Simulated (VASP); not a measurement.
# Ti3Nb (Pm-3m) in VASP: further runs

Runs on Ti3Nb. Level: PBEsol. Tasks: single point.

Everything below comes from runs of VASP 6.6.1. Logs are shortened: lines on timing, memory, paths and dates and some standing lists are left out, and cuts for length are marked.

## (1) The cell of the first run

The structure is cubic, space group Pm-3m (No. 221). The conventional cell has a = 4.020 Å, b = 4.020 Å, c = 4.020 Å, α = 90.00°, β = 90.00°, γ = 90.00°. Within 3.7 Å of Ti (site symmetry 4/mmm) lie 8 Ti at 2.84 Å and 4 Nb at 2.84 Å. Nb (site symmetry m-3m) has 12 Ti at 2.84 Å within 3.7 Å.

## (2) Single point, PBEsol

Input file INCAR:

```
SYSTEM = Ti3Nb
PREC = Accurate
ENCUT = 500
EDIFF = 1E-6
ISMEAR = -1
SIGMA = 0.1
LREAL = .False.
LASPH = .True.
NELM = 120
ALGO = Normal
ISIF = 2
LWAVE = .False.
LCHARG = .False.
GGA = PS
NBANDS = 32
GGA_COMPAT = .False.
```

Input file KPOINTS:

```
Automatic mesh
0
Gamma
  6 6 6
  0 0 0
```

Input file POSCAR:

```
Ti3Nb
1.0
    4.0201307497      0.0000000000      0.0000000000
    0.0000000000      4.0201307497      0.0000000000
    0.0000000000      0.0000000000      4.0201307497
Ti Nb
3 1
Direct
    0.0000000000      0.5000000000      0.5000000000
    0.5000000000      0.0000000000      0.5000000000
    0.5000000000      0.5000000000      0.0000000000
    0.0000000000      0.0000000000      0.0000000000
```

Potentials or basis: VASP PAW PBE potentials, release 64 (Ti_sv, Nb_sv).

On the command line:

```bash
cat potpaw_PBE.64/Ti_sv/POTCAR potpaw_PBE.64/Nb_sv/POTCAR > POTCAR
mpirun -np 1 vasp_std > vasp.out
```

OUTCAR:

```text
SYSTEM = Ti3Nb
   PREC = Accurate
   ENCUT = 500
   EDIFF = 1E-6
   ISMEAR = -1
   LREAL = .False.
   LASPH = .True.
   NELM = 120
   ISIF = 2
   GGA = PS

 ion  position               nearest neighbor table
   1  0.000  0.500  0.500-   2 2.84   3 2.84   4 2.84   3 2.84   4 2.84   2 2.84   4 2.84   4 2.84
                             2 2.84   3 2.84   3 2.84   2 2.84
   2  0.500  0.000  0.500-   1 2.84   3 2.84   4 2.84   3 2.84   4 2.84   1 2.84   3 2.84   3 2.84
                             1 2.84   4 2.84   4 2.84   1 2.84
   3  0.500  0.500  0.000-   1 2.84   2 2.84   4 2.84   1 2.84   2 2.84   2 2.84   4 2.84   2 2.84
                             1 2.84   4 2.84   1 2.84   4 2.84
   4  0.000  0.000  0.000-   1 2.84   2 2.84   3 2.84   1 2.84   2 2.84   1 2.84   3 2.84   1 2.84
                             2 2.84   3 2.84   2 2.84   3 2.84

  LATTYP: Found a simple cubic cell.
 ALAT       =     4.0201307497

  Lattice vectors:

 A1 = (   4.0201307497,   0.0000000000,   0.0000000000)
 A2 = (   0.0000000000,   4.0201307497,   0.0000000000)
 A3 = (   0.0000000000,   0.0000000000,   4.0201307497)

Analysis of symmetry for initial positions (statically):
=====================================================================
 Subroutine PRICEL returns:
 Original cell was already a primitive cell.

 Routine SETGRP: Setting up the symmetry group for a
 simple cubic supercell.

 Subroutine GETGRP returns: Found 48 space group operations
 (whereof 48 operations were pure point group operations)
 out of a pool of 48 trial point group operations.

The static configuration has the point symmetry O_h .

Analysis of symmetry for dynamics (positions and initial velocities):
=====================================================================
 Subroutine PRICEL returns:
 Original cell was already a primitive cell.

 Routine SETGRP: Setting up the symmetry group for a
 simple cubic supercell.

 Subroutine GETGRP returns: Found 48 space group operations
 (whereof 48 operations were pure point group operations)
 out of a pool of 48 trial point group operations.

The dynamic configuration has the point symmetry O_h .

 Subroutine INISYM returns: Found 48 space group operations
 (whereof 48 operations are pure point group operations),
 and found     1 'primitive' translations

[... 82 lines left out ...]
   NGXF,Y,Z  is equivalent  to a cutoff of  24.81, 24.81, 24.81 a.u.
 SYSTEM =  Ti3Nb
   PREC   = accura    normal or accurate (medium, high low for compatibility)
   ISTART =      0    job   : 0-new  1-cont  2-samecut
   ICHARG =      2    charge: 1-file 2-atom 10-const
   ISPIN  =      1    spin polarized calculation?
   LNONCOLLINEAR =      F non collinear calculations
   LSORBIT =      F    spin-orbit coupling
   LASPH  =      T    aspherical Exc in radial PAW
   ENCUT  =  500.0 eV  36.75 Ry    6.06 a.u.   7.33  7.33  7.33*2*pi/ulx,y,z
   NELM   =    120;   NELMIN=  2; NELMDL= -5     # of ELM steps
   EDIFF  = 0.1E-05   stopping-criterion for ELM
   LREAL  =      F    real-space projection
[... 7 lines left out ...]
   TEBEG  =    0.0;   TEEND  =   0.0 temperature during run
   PSTRESS=    0.0 pullay stress
   NELECT =      49.0000    total number of electrons
   NUPDOWN=      -1.0000    fix difference up-down
   EMIN   =  10.00;   EMAX   =-10.00  energy-range for DOS
   EFERMI =   0.00;   METHOD = LEGACY
   ISMEAR =    -1;   SIGMA  =   0.10  broadening in eV -4-tet -1-fermi 0-gaus
   EFERMI_NEDOS =   21; number of points for ismear=-14 and -15
   IALGO  =     38    algorithm
   IMIX   =      4    mixing-type and parameters
     AMIX     =   0.40;   BMIX     =  1.00
     AMIX_MAG =   1.60;   BMIX_MAG =  1.00
  volume/ion in A,a.u.               =      16.24       109.61
  Fermi-wavevector in a.u.,A,eV,Ry     =   1.490162  2.815997 30.212844  2.220581
  Thomas-Fermi vector in A             =   2.602978
   LORBIT       =      0    0 simple, 1 ext, 2 COOP (PROOUT), +10 PAW based schemes
   GGA     = PS    functional components
   LHFCALC =     F    Hartree Fock is set to
   AEXX    =    0.0000 exact exchange contribution
   IVDW    =     0    specifies the selected vdW correction
   LEPSILON=     F    determine dielectric tensor
   LRPA    =     F    only Hartree local field effects (RPA)
 non-spin polarized calculation
  energy-cutoff  :      500.00
  volume of cell :       64.97
 maximum number of plane-waves:      1671
 NGX is ok and might be reduce to    30
   NGX = 15   NGY = 15   NGZ = 15

 number of electron      48.9999990 magnetization

 Free energy of the ion-electron system (eV)
  ---------------------------------------------------
  ext. energy  EPLUGINS =         0.00000000
  ---------------------------------------------------
  free energy    TOTEN  =       -35.67310211 eV

  energy without entropy =      -35.49052124  energy(sigma->0) =      -35.58181167

 E-fermi :   9.8801     XC(G=0): -12.2769

 val. band max:        9.8644270306   @ k =   0.5000   0.1667   0.1667
 cond. band min:       9.9041879875   @ k =   0.5000   0.5000   0.1667
 fundamental gap:      0.0397609570
 Fermi energy:         9.8800834133

 k-point     1 :       0.0000    0.0000    0.0000
  band No.  band energies     occupation
      1     -46.5162      2.00000
      2     -46.3449      2.00000
      3     -46.3449      2.00000
      4     -44.3034      2.00000
      5     -23.1227      2.00000
      6     -23.1227      2.00000
[... 689 lines left out ...]
     31      11.0647      0.00001
     32      11.0647      0.00001

------------------------ aborting loop because EDIFF is reached ----------------------------------------

  FORCE on cell =-STRESS in cart. coord.  units (eV):
  Direction    XX          YY          ZZ          XY          YZ          ZX
  --------------------------------------------------------------------------------------
  -------------------------------------------------------------------------------------
  Total        2.2977217      2.2977217      2.2977217     -0.0000000      0.0000000     -0.0000000
  in kB       56.6614227     56.6614227     56.6614227     -0.0000000      0.0000000     -0.0000000
  external PRESSURE =      56.6614227 kB  Pullay stress =       0.0000000 kB

 VOLUME and BASIS-vectors are now :
 -----------------------------------------------------------------------------
  energy-cutoff  :      500.00
  volume of cell :       64.97
      direct lattice vectors                 reciprocal lattice vectors
     4.020130750  0.000000000  0.000000000     0.248748128  0.000000000  0.000000000
     0.000000000  4.020130750  0.000000000     0.000000000  0.248748128  0.000000000
     0.000000000  0.000000000  4.020130750     0.000000000  0.000000000  0.248748128

 POSITION                                       TOTAL-FORCE (eV/Angst)
 -----------------------------------------------------------------------------------
      0.00000      2.01007      2.01007         0.000000      0.000000      0.000000
      2.01007      0.00000      2.01007         0.000000      0.000000      0.000000
      2.01007      2.01007      0.00000         0.000000      0.000000      0.000000
      0.00000      0.00000      0.00000         0.000000      0.000000      0.000000
 -----------------------------------------------------------------------------------
    total drift:                                0.000000      0.000000     -0.000000

  FREE ENERGIE OF THE ION-ELECTRON SYSTEM (eV)
  ---------------------------------------------------
  free  energy   TOTEN  =       -35.6731021082 eV

  energy  without entropy=      -35.4905212383  energy(sigma->0) =      -35.58181167
```

OSZICAR:

```text
N       E                     dE             d eps       ncg     rms          rms(c)
DAV:   1     0.674586359613E+03    0.67459E+03   -0.24106E+04  1280   0.184E+03
DAV:   2     0.454866586726E+02   -0.62910E+03   -0.61404E+03  1304   0.591E+02
DAV:   3    -0.317536918198E+02   -0.77240E+02   -0.73301E+02  2208   0.179E+02
DAV:   4    -0.391995289289E+02   -0.74458E+01   -0.73133E+01  1912   0.533E+01
DAV:   5    -0.396388670028E+02   -0.43934E+00   -0.43833E+00  2040   0.119E+01    0.187E+01
DAV:   6    -0.366276105302E+02    0.30113E+01   -0.25320E+01  1800   0.457E+01    0.737E+00
DAV:   7    -0.357779433536E+02    0.84967E+00   -0.87781E+00  2064   0.160E+01    0.444E+00
DAV:   8    -0.356337002047E+02    0.14424E+00   -0.13678E+00  1680   0.845E+00    0.217E+00
DAV:   9    -0.356697329946E+02   -0.36033E-01   -0.24276E-01  1800   0.406E+00    0.397E-01
DAV:  10    -0.356731365208E+02   -0.34035E-02   -0.29632E-02  2056   0.115E+00    0.172E-01
DAV:  11    -0.356732446756E+02   -0.10815E-03   -0.27373E-03  1896   0.310E-01    0.533E-02
DAV:  12    -0.356731062637E+02    0.13841E-03   -0.22794E-04  1920   0.117E-01    0.186E-02
DAV:  13    -0.356731016933E+02    0.45704E-05   -0.24666E-05  1520   0.321E-02    0.684E-03
DAV:  14    -0.356731021082E+02   -0.41488E-06   -0.25801E-06  1208   0.132E-02
   1 F= -.35673102E+02 E0= -.35581812E+02  d E =-.182581E+00
```

Wall time 46 s (1 thread of Intel Xeon 8481C, shared host); peak memory 0.18 GiB.

What came out:

* Free energy: -35.6731 eV
* Pressure: 5.7 GPa
* Band gap on the k mesh: zero (an odd number of electrons rules out a gap without spin polarisation)

Levels at points of the mesh, in eV from the Fermi level:
```tsv
k point	band 22	band 23	band 24	band 25	band 26	band 27
(0.00, 0.00, 0.00)	-2.49	-2.49	0.71	0.71	0.71	2.70
(0.50, 0.00, 0.00)	-0.98	-0.98	-0.82	-0.36	-0.36	1.04
(0.50, 0.50, 0.00)	-0.97	-0.75	-0.52	-0.39	-0.22	-0.20
(0.50, 0.50, 0.50)	0.29	0.57	0.57	0.57	0.64	0.64
```

Caveat: the cell stands under pressure; the PAW data sets were made with another functional, which shifts forces and pressure a little.

## (3) Single point, PBEsol

This run uses another cell than the first one, of 17.66 Å³/atom.

Input file INCAR:

```
SYSTEM = Ti3Nb
  PREC = Accurate
  ENCUT = 500
  EDIFF = 1E-6
  ISMEAR = -1
  SIGMA = 0.1
  LREAL = .False.
  LASPH = .True.
  NELM = 120
  ALGO = Normal
  ISIF = 2
  LWAVE = .False.
  LCHARG = .False.
  GGA = PS
  NBANDS = 32
  GGA_COMPAT = .False.
```

Input file KPOINTS:

```
regular mesh
0
Gamma
  6 6 6
  0 0 0
```

Input file POSCAR:

```
Ti3Nb
1.0
    4.1334330000      0.0000000000      0.0000000000
    0.0000000000      4.1334330000      0.0000000000
    0.0000000000      0.0000000000      4.1334330000
Ti Nb
3 1
Direct
    0.0000000000      0.5000000000      0.5000000000
    0.5000000000      0.0000000000      0.5000000000
    0.5000000000      0.5000000000      0.0000000000
    0.0000000000      0.0000000000      0.0000000000
```

Potentials or basis: VASP PAW PBE potentials, release 64 (Ti_sv, Nb_sv).

On the command line:

```bash
cat potpaw_PBE.64/Ti_sv/POTCAR potpaw_PBE.64/Nb_sv/POTCAR > POTCAR
mpirun -np 1 vasp_std > vasp.out
```

Run time: 36 s. Hardware: 1 thread of Intel Xeon (Emerald Rapids), shared host; peak memory 0.19 GiB.

It converged, with:

```
Free energy            : -35.6750 eV
Pressure               : -5.1 GPa
Band gap on the k mesh : zero (an odd number of electrons rules out a gap without spin polarisation)
```

Levels at points of the mesh, in eV from the Fermi level:
| k point | band 20 | band 21 | band 22 | band 23 | band 24 | band 25 | band 26 | band 27 | band 28 | band 29 |
| --- | --- | --- | --- | --- | --- | --- | --- | --- | --- | --- |
| (0.00, 0.00, 0.00) | -2.57 | -2.19 | -2.19 | -2.19 | 0.69 | 0.69 | 0.69 | 2.46 | 2.46 | 2.99 |
| (0.50, 0.00, 0.00) | -1.50 | -1.22 | -0.90 | -0.90 | -0.66 | -0.33 | -0.33 | 0.96 | 1.05 | 1.89 |
| (0.50, 0.50, 0.00) | -1.99 | -0.86 | -0.86 | -0.62 | -0.44 | -0.30 | -0.21 | -0.11 | -0.11 | 1.54 |
| (0.50, 0.50, 0.50) | -2.59 | 0.32 | 0.32 | 0.50 | 0.57 | 0.57 | 0.57 | 0.64 | 0.64 | 0.64 |

Caveat: the cell stands under tension; the PAW data sets were made with another functional, which shifts forces and pressure a little.

(Continued in part 2 of 2.)

The gap in the log of VASP goes by the Fermi energy; the results here count the filled bands.